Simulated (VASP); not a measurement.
# HfV2 (Fd-3m) in VASP: single point with r2SCAN

Aim: the single point of HfV2 with r2SCAN.

All numbers are computed with VASP 6.6.1; they aren't measurements. Logs are shortened: lines on timing, memory, paths and dates and some standing lists are left out, and cuts for length are marked.

### Step 1. The cell of the first run

It takes space group Fd-3m (No. 227, cubic). The conventional cell has a = 7.304 Å, b = 7.304 Å, c = 7.304 Å, α = 90.00°, β = 90.00°, γ = 90.00°. Hf (site symmetry -43m) has 12 V at 3.03 Å and 4 Hf at 3.16 Å within 4.0 Å. Within 3.4 Å of V (site symmetry -3m) lie 6 V at 2.58 Å and 6 Hf at 3.03 Å.

### Step 2. Single point, r2SCAN

POSCAR

```
HfV2
1.0
    0.0000000000      3.6520632555      3.6520632555
    3.6520632555      0.0000000000      3.6520632555
    3.6520632555      3.6520632555      0.0000000000
Hf V
2 4
Direct
    0.0000000000      0.0000000000      0.0000000000
    0.2500000000      0.2500000000      0.2500000000
    0.6250000000      0.6250000000      0.6250000000
    0.1250000000      0.6250000000      0.6250000000
    0.6250000000      0.6250000000      0.1250000000
    0.6250000000      0.1250000000      0.6250000000
```

INCAR.step1

```
PREC = Accurate ; ENCUT = 520
ISMEAR = -1 ; SIGMA = 0.1
LREAL = F ; LASPH = T
NELM = 80 ; NBANDS = 45
GGA = PE ; ALGO = Normal
EDIFF = 1E-4 ; LWAVE = T
LCHARG = F
```

INCAR.step2

```
PREC = Accurate ; ENCUT = 520
EDIFF = 1E-6 ; ISMEAR = -1
SIGMA = 0.1 ; LREAL = F
LASPH = T ; NELM = 80
ALGO = Normal ; ISIF = 2
LWAVE = F ; LCHARG = T
METAGGA = R2SCAN ; LMIXTAU = T
LELF = T ; LVHAR = T
NBANDS = 45 ; ISTART = 1
```

KPOINTS

```
Automatic mesh
0
Gamma
  8 8 8
```

Potentials or basis: VASP PAW PBE potentials, release 64 (Hf_pv, V_sv).

Command:

```console
> cat potpaw_PBE.64/Hf_pv/POTCAR potpaw_PBE.64/V_sv/POTCAR > POTCAR
> cp INCAR.step1 INCAR
> mpirun -np 1 vasp_std > vasp.out
> cp INCAR.step2 INCAR
> mpirun -np 1 vasp_std > vasp.out
```

OUTCAR:

```text
PREC = Accurate
   ENCUT = 520
   EDIFF = 1E-6
   ISMEAR = -1
   LREAL = F
   LASPH = T
   NELM = 80
   ISIF = 2
   METAGGA = R2SCAN
   ISTART = 1

 ion  position               nearest neighbor table
   1  0.000  0.000  0.000-   3 3.03   5 3.03   6 3.03   3 3.03   4 3.03   5 3.03   3 3.03   4 3.03
                             6 3.03   4 3.03   5 3.03   6 3.03   2 3.16   2 3.16   2 3.16   2 3.16
   2  0.250  0.250  0.250-   4 3.03   5 3.03   6 3.03   3 3.03   4 3.03   6 3.03   3 3.03   4 3.03
                             5 3.03   3 3.03   5 3.03   6 3.03   1 3.16   1 3.16   1 3.16   1 3.16
   3  0.625  0.625  0.625-   4 2.58   5 2.58   6 2.58   5 2.58   6 2.58   4 2.58   1 3.03   2 3.03
                             1 3.03   2 3.03   1 3.03   2 3.03
   4  0.125  0.625  0.625-   3 2.58   5 2.58   6 2.58   3 2.58   5 2.58   6 2.58   2 3.03   1 3.03
                             1 3.03   2 3.03   2 3.03   1 3.03
   5  0.625  0.625  0.125-   3 2.58   3 2.58   4 2.58   6 2.58   6 2.58   4 2.58   1 3.03   2 3.03
                             1 3.03   2 3.03   1 3.03   2 3.03
   6  0.625  0.125  0.625-   3 2.58   5 2.58   3 2.58   4 2.58   5 2.58   4 2.58   2 3.03   1 3.03
                             2 3.03   2 3.03   1 3.03   1 3.03

  LATTYP: Found a face centered cubic cell.
 ALAT       =     7.3041265110

  Lattice vectors:

 A1 = (   0.0000000000,   3.6520632555,   3.6520632555)
 A2 = (   3.6520632555,   0.0000000000,   3.6520632555)
 A3 = (   3.6520632555,   3.6520632555,   0.0000000000)

Analysis of symmetry for initial positions (statically):
=====================================================================
 Subroutine PRICEL returns:
 Original cell was already a primitive cell.

 Routine SETGRP: Setting up the symmetry group for a
 face centered cubic supercell.

 Subroutine GETGRP returns: Found 48 space group operations
 (whereof 24 operations were pure point group operations)
 out of a pool of 48 trial point group operations.

The static configuration has the point symmetry T_d .
 The point group associated with its full space group is O_h .

Analysis of symmetry for dynamics (positions and initial velocities):
=====================================================================
 Subroutine PRICEL returns:
 Original cell was already a primitive cell.

 Routine SETGRP: Setting up the symmetry group for a
 face centered cubic supercell.

 Subroutine GETGRP returns: Found 48 space group operations
 (whereof 24 operations were pure point group operations)
 out of a pool of 48 trial point group operations.

The dynamic configuration has the point symmetry T_d .
[... 113 lines left out ...]
   NFREE  =      0    steps in history (QN), initial steepest desc. (CG)
   ISIF   =      2    stress and relaxation
   ISYM   =      2    0-nonsym 1-usesym 2-fastsym
   POTIM  = 0.5000    time-step for ionic-motion
   TEBEG  =    0.0;   TEEND  =   0.0 temperature during run
   PSTRESS=    0.0 pullay stress
   NELECT =      72.0000    total number of electrons
   NUPDOWN=      -1.0000    fix difference up-down
   EMIN   =  10.00;   EMAX   =-10.00  energy-range for DOS
   EFERMI =   0.00;   METHOD = LEGACY
   ISMEAR =    -1;   SIGMA  =   0.10  broadening in eV -4-tet -1-fermi 0-gaus
   EFERMI_NEDOS =   21; number of points for ismear=-14 and -15
   IALGO  =     38    algorithm
   IMIX   =      4    mixing-type and parameters
     AMIX     =   0.40;   BMIX     =  1.00
     AMIX_MAG =   1.60;   BMIX_MAG =  1.00
  volume/ion in A,a.u.               =      16.24       109.57
  Fermi-wavevector in a.u.,A,eV,Ry     =   1.480144  2.797067 29.808011  2.190827
  Thomas-Fermi vector in A             =   2.594215
   LORBIT       =      0    0 simple, 1 ext, 2 COOP (PROOUT), +10 PAW based schemes
   METAGGA = R2SCAN    functional components
   LHFCALC =     F    Hartree Fock is set to
   AEXX    =    0.0000 exact exchange contribution
   IVDW    =     0    specifies the selected vdW correction
   LEPSILON=     F    determine dielectric tensor
   LRPA    =     F    only Hartree local field effects (RPA)
 non-spin polarized calculation
  energy-cutoff  :      520.00
  volume of cell :       97.42
 maximum number of plane-waves:      2685
 NGX is ok and might be reduce to    40
   NGX = 19   NGY = 19   NGZ = 19

 number of electron      71.9999976 magnetization

 Free energy of the ion-electron system (eV)
  ---------------------------------------------------
  ext. energy  EPLUGINS =         0.00000000
  ---------------------------------------------------
  free energy    TOTEN  =      -146.69866588 eV

  energy without entropy =     -146.25790226  energy(sigma->0) =     -146.47828407

 E-fermi :   7.1699     XC(G=0): -13.2833

 val. band max:        7.1579927207   @ k =   0.5000   0.1250   0.0000
 cond. band min:       7.1706002212   @ k =  -0.3750   0.3750   0.0000
 fundamental gap:      0.0126075005
 Fermi energy:         7.1698747105

 k-point     1 :       0.0000    0.0000    0.0000
  band No.  band energies     occupation
      1     -58.8765      2.00000
      2     -58.6883      2.00000
      3     -58.6883      2.00000
      4     -58.6883      2.00000
      5     -32.2035      2.00000
      6     -31.7607      2.00000
[... 1141 lines left out ...]
     44       9.9395      0.00000
     45      10.0897      0.00000

 [... further k-points ...]

------------------------ aborting loop because EDIFF is reached ----------------------------------------

  FORCE on cell =-STRESS in cart. coord.  units (eV):
  Direction    XX          YY          ZZ          XY          YZ          ZX
  --------------------------------------------------------------------------------------
  -------------------------------------------------------------------------------------
  Total        0.0039216      0.0039216      0.0039216     -0.0000000     -0.0000000      0.0000000
  in kB        0.0644962      0.0644962      0.0644962     -0.0000000     -0.0000000      0.0000000
  external PRESSURE =       0.0644962 kB  Pullay stress =       0.0000000 kB

 VOLUME and BASIS-vectors are now :
 -----------------------------------------------------------------------------
  energy-cutoff  :      520.00
  volume of cell :       97.42
      direct lattice vectors                 reciprocal lattice vectors
     0.000000000  3.652063255  3.652063255    -0.136908910  0.136908910  0.136908910
     3.652063255  0.000000000  3.652063255     0.136908910 -0.136908910  0.136908910
     3.652063255  3.652063255  0.000000000     0.136908910  0.136908910 -0.136908910

 POSITION                                       TOTAL-FORCE (eV/Angst)
 -----------------------------------------------------------------------------------
      0.00000      0.00000      0.00000         0.000000      0.000000      0.000000
      1.82603      1.82603      1.82603        -0.000000     -0.000000     -0.000000
      4.56508      4.56508      4.56508        -0.000000     -0.000000      0.000000
      4.56508      2.73905      2.73905        -0.000000     -0.000000      0.000000
      2.73905      2.73905      4.56508        -0.000000     -0.000000      0.000000
      2.73905      4.56508      2.73905        -0.000000     -0.000000      0.000000
 -----------------------------------------------------------------------------------
    total drift:                                0.000000      0.000000      0.000000

  FREE ENERGIE OF THE ION-ELECTRON SYSTEM (eV)
  ---------------------------------------------------
  free  energy   TOTEN  =      -146.6986658758 eV

  energy  without entropy=     -146.2579022613  energy(sigma->0) =     -146.47828407
```

OUTCAR.step1:

```text
PREC = Accurate
   ENCUT = 520
   ISMEAR = -1
   LREAL = F
   LASPH = T
[... 1395 lines left out ...]
      4.56508      4.56508      4.56508         0.000000     -0.000000     -0.000000
      4.56508      2.73905      2.73905         0.000000     -0.000000     -0.000000
      2.73905      2.73905      4.56508         0.000000     -0.000000     -0.000000
      2.73905      4.56508      2.73905         0.000000     -0.000000     -0.000000
 -----------------------------------------------------------------------------------
    total drift:                                0.000000      0.000000      0.000000

  FREE ENERGIE OF THE ION-ELECTRON SYSTEM (eV)
  ---------------------------------------------------
  free  energy   TOTEN  =       -55.8481333153 eV

  energy  without entropy=      -55.4211174943  energy(sigma->0) =      -55.63462540
```

OSZICAR.step1:

```text
N       E                     dE             d eps       ncg     rms          rms(c)
DAV:   1     0.946465860268E+03    0.94647E+03   -0.42435E+04  2690   0.175E+03
DAV:   2    -0.457555412262E+01   -0.95104E+03   -0.93460E+03  2610   0.572E+02
DAV:   3    -0.598462897956E+02   -0.55271E+02   -0.53362E+02  3612   0.134E+02
DAV:   4    -0.617855929531E+02   -0.19393E+01   -0.18929E+01  3172   0.215E+01
DAV:   5    -0.618305661066E+02   -0.44973E-01   -0.44905E-01  3202   0.342E+00    0.977E+01
DAV:   6    -0.619137549420E+02   -0.83189E-01   -0.10364E+02  3477   0.465E+01    0.170E+01
DAV:   7    -0.597576901316E+02    0.21561E+01   -0.89624E+01  3469   0.374E+01    0.578E+01
DAV:   8    -0.558467369475E+02    0.39110E+01   -0.32325E+01  3335   0.214E+01    0.663E+00
DAV:   9    -0.558582660020E+02   -0.11529E-01   -0.93376E-01  3247   0.379E+00    0.230E+00
DAV:  10    -0.558498671348E+02    0.83989E-02   -0.97580E-02  3435   0.122E+00    0.164E+00
DAV:  11    -0.558486742466E+02    0.11929E-02   -0.51073E-03  3122   0.418E-01    0.716E-01
DAV:  12    -0.558481068211E+02    0.56743E-03   -0.16565E-03  3149   0.174E-01    0.139E-01
DAV:  13    -0.558481333153E+02   -0.26494E-04   -0.28303E-04  2548   0.605E-02
   1 F= -.55848133E+02 E0= -.55634625E+02  d E =-.427016E+00
```

It took 6.5 min on 1 thread of Intel Xeon Platinum 8488C (Sapphire Rapids), shared host; peak memory 0.32 GiB.

Results:

```
Free energy            : -146.6987 eV
Pressure               : 0.0 GPa
Band gap on the k mesh : zero (band 36 reaches 7.54 eV, above the bottom of band 37 at 6.96 eV)
```

Caveat: the PAW data sets were made with another functional, which shifts forces and pressure a little; spin-orbit coupling is left out, which moves the levels of the heavy elements.
